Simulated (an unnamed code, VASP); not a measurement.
**MnAu2 in two plane-wave programs**

One calculation is typed for both programs; each brings its own data sets and cutoff. How far apart do they land? The cell is taken from a series of VASP runs on this material, whose earlier steps may have relaxed, scaled or displaced it; both programs get it as it stands.

Main program and level: unnamed code; plane waves, with VASP 6.6.1 beside it; relaxation of cell and atoms at PBEsol with D3(BJ) and relaxation of cell and atoms at r2SCAN.

### Step 1. Starting point

It takes space group I4/mmm (No. 139, tetragonal). Conventional cell: a = 3.298 Å, b = 3.298 Å, c = 8.530 Å, α = 90.00°, β = 90.00°, γ = 90.00°. Nearest to Au lie 5 Mn at 2.71 to 2.89 Å and 5 Au at 2.75 to 2.78 Å. Nearest to Mn lie 10 Au at 2.71 to 2.89 Å. Farther neighbours are not listed.

### Step 2. The unnamed code: relaxation of cell and atoms, PBEsol with D3(BJ)

The unnamed code runs on its default PAW (the set named soft_2) files.

The relaxed volume is the usual yardstick between codes: its relative difference is about their pressure difference at one cell divided by the bulk modulus.

Contents of input.yaml:

```yaml
crystal:
  lattice:
    - [-1.6491693635, 1.6491693635, 4.2652177806]
    - [1.6491693635, -1.6491693635, 4.2652177806]
    - [1.6491693635, 1.6491693635, -4.2652177806]
  atoms:
    - { symbol: Au, position: [0.3390603847, 0.3390603847, 0.0] }
    - { symbol: Au, position: [0.6609396153, 0.6609396153, 0.0] }
    - { symbol: Mn, position: [0.0, 0.0, 0.0], spin: 4.0 }
hamiltonian:
  xc: pbesol
  pseudopotentials: { kind: paw }
  dispersion: d3bj
magnetization:
  spin_polarized: true
kpoints:
  mp_grid: { grid: [14, 14, 14] }
scf:
  occupations: { method: methfessel_paxton, width: 0.15 }
relax:
  f_tol: 0.01
  max_steps: 60
  cell: { stress_tol: 0.05 }
output:
  forces: true
  stress: true
```

Launch:

```bash
$ dft run input.yaml --threads 4 --pin off --max-ram 9216MiB --backend cpu --events-out ev --progress --plain --runs-dir out
```

Numbers of over 12 decimals in the logs are rounded to 6 here.

What it wrote:

```text
basis.fft_grid_basis auto: the FFT boxes are laid along the combinations [[1, 0, 1], [0, 1, 1], [0, 0, 1]] of the cell's own vectors, 3.298, 3.298 and 4.861 Å long. The dense box has 24×24×36 points. Along the cell's own vectors, as sized, it would have 36×36×36, 2.25 times as many. Of the 16 symmetry operations that the crystal satisfies within crystal.symmetry.tolerance (time reversal apart; of a slab, those that k [...]
Engine: dft, aarch64-unknown-linux-gnu
Pseudopotentials: kind: paw
Pseudopotential: Au, paw, valence charge 19, recommended cutoff 420 eV (normal), Au.paw
Pseudopotential: Mn, paw, valence charge 15, recommended cutoff 420 eV (normal), Mn.paw
Functional definition: PBEsol
  exchange = pbesol_x
  correlation = pbesol_c
Crystal: 3 atoms, lattice volume = 46.401 Å³
Basis set: ecut = 420 eV, 923 PW (Γ), FFT grids on a1+a3, a2+a3, a3, exchange–correlation on 48×48×72 points (8 copies of the dense FFT grid, shifted against one another)
Bands: 35, of which v1, the nominal top of the filled ones, is band 27 counted from 1 (26 counted from 0)
Symmetry: 16 space group operations
Space group: I4/mmm (ITA 139), of the structure as read, at distance tolerance 3.6e-5 Å
Magnetic group: BNS 139.531 (UNI 1191), of the structure as read, at distance tolerance 3.6e-5 Å
k-points: 244 of 2744
Non-local potential: Au, projectors of the file, l = 0: 3, l = 1: 2, l = 2: 2, l = 3: 1
Non-local potential: Mn, projectors of the file, l = 0: 3, l = 1: 2, l = 2: 3, l = 3: 1
PAW form: soft (Blöchl's): semilocal exchange-correlation on the pseudo side does not see the compensation charge
PAW frozen core: Au, regenerated for the run's functional, and the local potential with it (the file was generated under x = pbe(κ = 0.804, μ = 0.219515), c = pbe(β = 0.066725))
PAW frozen core: Mn, regenerated for the run's functional, and the local potential with it (the file was generated under x = pbe(κ = 0.804, μ = 0.219515), c = pbe(β = 0.066725))
PAW one-centre angular grid: Au, 590 points (default); XC on 64 Gauss nodes
PAW one-centre angular grid: Mn, 590 points (default); XC on 64 Gauss nodes
Initial density: superposition of atomic densities (chi_scale 0.1, normalization cell, long waves kept (reshape's long-wave potential 0.00 eV rms))
Starting moments: Σ|m| = 4 μB on 1 of 3 sites
Initial wavefunctions: pseudopotential atomic-orbital guess
Functional: x = pbesol(κ = 0.804, μ = 0.123457), c = pbesol(β = 0.046)
SCF iter   1: F=—  HF=-29888.498049 eV  |F-HF|=—  |Δ(HF+E_count)|=         —  Δρ=1.14e-1 (↑1.00e-1 ↓1.14e-1)  dr2=3.35e1  dr2_m=6.49e-2  M=3.694 μB ∫|m|=3.850 μB  β_m=0.30  ethr=3.10e-3  ⟨swp⟩=5.1  Hψ=57347  notcnv=0  defer=60
Mixer restart at iter 1: flushing history
preconditioner: auto → Kerker (q_TF=auto, 2.789 Å⁻¹)  [metal: Δε(μ)=0.001 eV  Ē_g=9.488 eV  σ=0.150 eV  W_gap=0.00  n_scr=14 (ndim 8)  ℏωp=29.4 eV  f_vac=0.000  D(μ)=1.59/eV (n_scr^D=10)]
spin=Collinear: Kerker preconditioning applied to the charge; magnetization (m = ρ↑ − ρ↓) channel mixes plain (no charge-response kernel on spin).
SCF iter   2: F=—  HF=-29886.419328 eV  |F-HF|=—  |Δ(HF+E_count)|=    2.08e0  Δρ=5.91e-2 (↑4.68e-2 ↓5.91e-2)  dr2=1.01e1  dr2_m=2.48e-2  M=3.769 μB ∫|m|=3.943 μB  β_m=0.43  ethr=3.10e-3  ⟨swp⟩=3.0  Hψ=34817  notcnv=0  defer=1285
SCF iter   3: F=—  HF=-29884.855702 eV  |F-HF|=—  |Δ(HF+E_count)|=    1.56e0  Δρ=1.60e-2 (↑1.53e-2 ↓1.60e-2)  dr2=1.11e0  dr2_m=2.04e-3  M=3.804 μB ∫|m|=4.011 μB  β_m=0.53  ethr=3.10e-3  ⟨swp⟩=2.8  Hψ=30987  notcnv=0  defer=1274
SCF iter   4: F=—  HF=-29884.599641 eV  |F-HF|=—  |Δ(HF+E_count)|=   2.56e-1  Δρ=9.86e-3 (↑9.72e-3 ↓9.86e-3)  dr2=1.35e-1  dr2_m=7.79e-4  M=3.828 μB ∫|m|=4.054 μB  β_m=0.68  ethr=2.10e-3  ⟨swp⟩=2.2  Hψ=23326  notcnv=0  defer=1276
SCF iter   5: F=—  HF=-29884.653797 eV  |F-HF|=—  |Δ(HF+E_count)|=         —  Δρ=9.19e-3 (↑2.11e-3 ↓9.19e-3)  dr2=4.30e-2  dr2_m=8.64e-3  M=3.890 μB ∫|m|=4.126 μB  β_m=0.68  ethr=2.56e-4  ⟨swp⟩=2.8  Hψ=34854  notcnv=0  defer=1295
Mixer restart at iter 5: flushing history
SCF iter   6: F=—  HF=-29884.667111 eV  |F-HF|=—  |Δ(HF+E_count)|=   1.33e-2  Δρ=3.72e-3 (↑3.72e-3 ↓3.70e-3)  dr2=2.66e-3  dr2_m=5.10e-3  M=3.905 μB ∫|m|=4.142 μB  β_m=0.84  ethr=8.11e-5  ⟨swp⟩=2.0  Hψ=26686  notcnv=0  defer=1295
SCF iter   7: F=—  HF=-29884.666364 eV  |F-HF|=—  |Δ(HF+E_count)|=   7.46e-4  Δρ=1.85e-3 (↑1.85e-3 ↓1.54e-3)  dr2=5.52e-3  dr2_m=2.15e-5  M=3.903 μB ∫|m|=4.140 μB  β_m=0.77  ethr=5.01e-6  ⟨swp⟩=2.0  Hψ=29616  notcnv=0  defer=1285
SCF iter   8: F=—  HF=-29884.665082 eV  |F-HF|=—  |Δ(HF+E_count)|=   1.28e-3  Δρ=7.99e-4 (↑7.99e-4 ↓5.39e-4)  dr2=4.43e-4  dr2_m=1.07e-5  M=3.908 μB ∫|m|=4.146 μB  β_m=0.88  ethr=5.01e-6  ⟨swp⟩=2.0  Hψ=30372  notcnv=0  defer=1285
SCF iter   9: F=—  HF=-29884.665266 eV  |F-HF|=—  |Δ(HF+E_count)|=   1.84e-4  Δρ=2.73e-4 (↑2.73e-4 ↓2.04e-4)  dr2=8.93e-5  dr2_m=8.97e-7  M=3.906 μB ∫|m|=4.144 μB  β_m=0.94  ethr=8.35e-7  ⟨swp⟩=1.8  Hψ=22547  notcnv=0  defer=1281
SCF iter  10: F=—  HF=-29884.659666 eV  |F-HF|=—  |Δ(HF+E_count)|=         —  Δρ=8.98e-5 (↑6.67e-5 ↓8.98e-5)  dr2=3.75e-6  dr2_m=1.90e-6  M=3.906 μB ∫|m|=4.145 μB  β_m=0.94  ethr=1.69e-7  ⟨swp⟩=1.9  Hψ=22500  notcnv=0  defer=1281
Mixer restart at iter 10: flushing history
iteration 10: the input's own smearing fills from here on; a Gaussian of 0.15 eV has filled iterations ahead of it
SCF iter  11: F=—  HF=-29884.659666 eV  |F-HF|=—  |Δ(HF+E_count)|=   1.89e-7  S|Δr|=    0.00e0  Δρ=4.58e-5 (↑4.58e-5 ↓1.88e-5)  dr2=1.68e-6  dr2_m=1.94e-7  M=3.906 μB ∫|m|=4.145 μB  β_m=0.97  ethr=7.08e-9  ⟨swp⟩=2.0  Hψ=22723  notcnv=0  defer=1281
SCF iter  12: F=—  HF=-29884.659666 eV  |F-HF|=—  |Δ(HF+E_count)|=   3.27e-7  S|Δr|=    0.00e0  Δρ=4.68e-5 (↑4.68e-5 ↓4.09e-5)  dr2=3.12e-6  dr2_m=1.55e-8  M=3.906 μB ∫|m|=4.145 μB  β_m=0.73  ethr=3.17e-9  ⟨swp⟩=2.0  Hψ=25104  notcnv=0  defer=1281
SCF iter  13: F=—  HF=-29884.659666 eV  |F-HF|=—  |Δ(HF+E_count)|=   5.48e-7  S|Δr|=    0.00e0  Δρ=9.81e-6 (↑9.81e-6 ↓4.86e-6)  dr2=1.17e-7  dr2_m=4.53e-9  M=3.906 μB ∫|m|=4.146 μB  β_m=0.73  ethr=3.17e-9  ⟨swp⟩=2.0  Hψ=23870  notcnv=0  defer=1281
SCF iter  14: F=-29884.659666 eV  HF=-29884.659666 eV  |F-HF|=9.71e-9  |Δ(HF+E_count)|=   1.75e-8  S|Δr|=    0.00e0  Δρ=2.17e-6 (↑1.93e-6 ↓2.17e-6)  dr2=1.31e-8  dr2_m=1.08e-10  M=3.906 μB ∫|m|=4.146 μB  ethr=1.89e-10  ⟨swp⟩=3.1  Hψ=44812  notcnv=0
SCF 1 converged in 14 iterations: F = -29884.659666 eV  dr2 = 1.31e-8
  greatest PAW one-centre occupation: 1.002 electrons in one spin orbital (limit 2), on the Mn atom at site 2 (counted from 0), in its partial waves of l = 1
relax step   1: F+E_penalty+E_count = -29884.65966592 eV  Δ(F+E_penalty+E_count) = +0.000e0 eV  max|allowed force component| = 9.557e-3 eV/Å  Δτ_max = 0.0000 Å  P = +0.231 GPa  Ω = 46.401 Å³  (14 SCF iters, dr2 threshold 1.00e-7 eV, accepted)
[...]
relax step   2: F+E_penalty+E_count = -29884.65961049 eV  Δ(F+E_penalty+E_count) = +5.543e-5 eV  max|allowed force component| = 1.506e-2 eV/Å  Δτ_max = 0.0013 Å  P = -0.236 GPa  Ω = 46.530 Å³  energy of the carried Pulay correction = -4.540e-5 eV  (6 SCF iters, dr2 threshold 1.38e-7 eV, rejected (line search))
[...]
relax step   3: F+E_penalty+E_count = -29884.65969677 eV  Δ(F+E_penalty+E_count) = -3.086e-5 eV  max|allowed force component| = 8.848e-4 eV/Å  Δτ_max = 0.0005 Å  P = +0.034 GPa  Ω = 46.455 Å³  energy of the carried Pulay correction = -1.900e-5 eV  (9 SCF iters, accepted)
[...]
relax step   4: F+E_penalty+E_count = -29884.65971600 eV  Δ(F+E_penalty+E_count) = -1.923e-5 eV  max|allowed force component| = 8.837e-4 eV/Å  Δτ_max = 0.0000 Å  P = +0.034 GPa  Ω = 46.455 Å³  stress off target by 4.74e-2 GPa  SCF on the basis re-selected at this cell (its energy is not comparable with the rows above)  (5 SCF iters)
basis re-selected at this cell: Δ(F+E_penalty+E_count) = -1.923e-5 eV, ΔP = -0.000 GPa vs the last step (what re-selecting the basis moved, of the pressure what is left beyond the Pulay correction that the steps carried, after the strain that the cell walked since its last selection, with what the two solves' SCF thresholds leave and, on support functions, any second-order correction that the steps lacked; it is no m [...]
SCF converged after 5 iterations
Stability not checked: this state was not tested for a lower state beside it, because cold or Methfessel-Paxton smearing, or corrected tetrahedra, fill the levels in a way that the test cannot read (fill_not_monotonic; see scf.lower_state_search)
Magnetization: 3.9081 μB (28.4541 up, 24.5459 down)
Absolute magnetization: 4.1513 μB (∫|ρ↑−ρ↓|, with the PAW one-centre terms)
Spin contamination: 0.1662 ħ² per cell (⟨S²⟩ above its minimum at these occupations)
Per-site moments (μB) at R_I (Å): [(0.067614, 1.116684), (0.067614, 1.116684), (3.723507, 1.116684)]
Free energy (F): -29884.659716 eV
Harris-Foulkes:  -29884.659716 eV  (|F-HF|=7.28e-12)
Internal energy: -29884.658870 eV  (E = F + TS)
E sigma→0 (E₀):  -29884.659505 eV
Entropy (-TS):   -0.000846 eV (-0.282 meV/atom)
Fermi energy:    20.107477 eV
--- Per-component energies (eV) ---
  E_band       = -616.799387
  E_kinetic    = 1513.283499
  E_local      = -5138.633577  (includes V_loc(G=0)·N_el)
  E_nonlocal   = 401.327405
  E_hartree    = 2165.791173
  E_xc         = -567.058416
  E_vxc        = -695.668632  (∫ρ·V_xc dr)
  E_paw        = -20404.230094  (= ΣΔE_a)
  E_vpaw       = -1028.693129  (= ΣTr[D̂ρ^β])
  E_aug_tail   = 0.002719  (compensation charges beyond the density's cutoff)
  E_ewald      = -7854.365986
  E_disp       = -1.564200  (pairwise vdW)
  E_core_change = 0.788608  (= ΣΔE_core)
  E_smearing   = -0.000846  (= −TS)
  E_closure    = 0.000000  (closes the sum)
  Σ components = -29884.659716   (vs F -29884.659716, Δ=0.00e0)
--- Forces (eV/Å), atoms counted from 1 ---
  atom   1  Au     0.00000000     0.00000000     0.00088366
  atom   2  Au     0.00000000    -0.00000000    -0.00088366
  atom   3  Mn     0.00000000     0.00000000     0.00000000
  max |Σ_I F_I| component: 1.73e-17 eV/Å
--- Stress (GPa, compression-positive) ---
        0.027277      -0.000000      -0.000000
       -0.000000       0.027277      -0.000000
       -0.000000      -0.000000       0.047393
  P = ⅓ Tr σ = 0.0340 GPa (0.340 kbar)
--- Relaxed structure (3 steps of the walk, 2 accepted, 1 SCFs on fresh bases) ---
  F+E_penalty+E_count = -29884.65971600 eV   max|allowed force component| = 8.837e-4 eV/Å   (the final SCF, on the basis selected at the relaxed cell)
  cell:  # Å, volume = 46.4551 Å³
    - [-1.649745, 1.649745, 4.267164]
    - [1.649745, -1.649745, 4.267164]
    - [1.649745, 1.649745, -4.267164]
  atoms:
    - { symbol: Au, position: [0.339120, 0.339120, 0] }
    - { symbol: Au, position: [0.660880, 0.660880, 0] }
    - { symbol: Mn, position: [0.0, 0, 0] }
```

Run time: 44 s. Hardware: 4 threads of Arm Neoverse V1, shared host; peak memory 0.83 GiB.

(Part 1 of 2 ends here.)

[Lines on the potential files, build, host, timing and source positions are cut from VASP's logs without a mark.]

[Logs are printed without paths, hosts, clocks, repeated set-up lines and the standing remarks that a program may print on its own settings, such as how far it seeks lower states.]

[Hosts, paths, dates, database ids (printed as entryN), source tags and the programs' standing remarks are cut or masked in the printed files.]
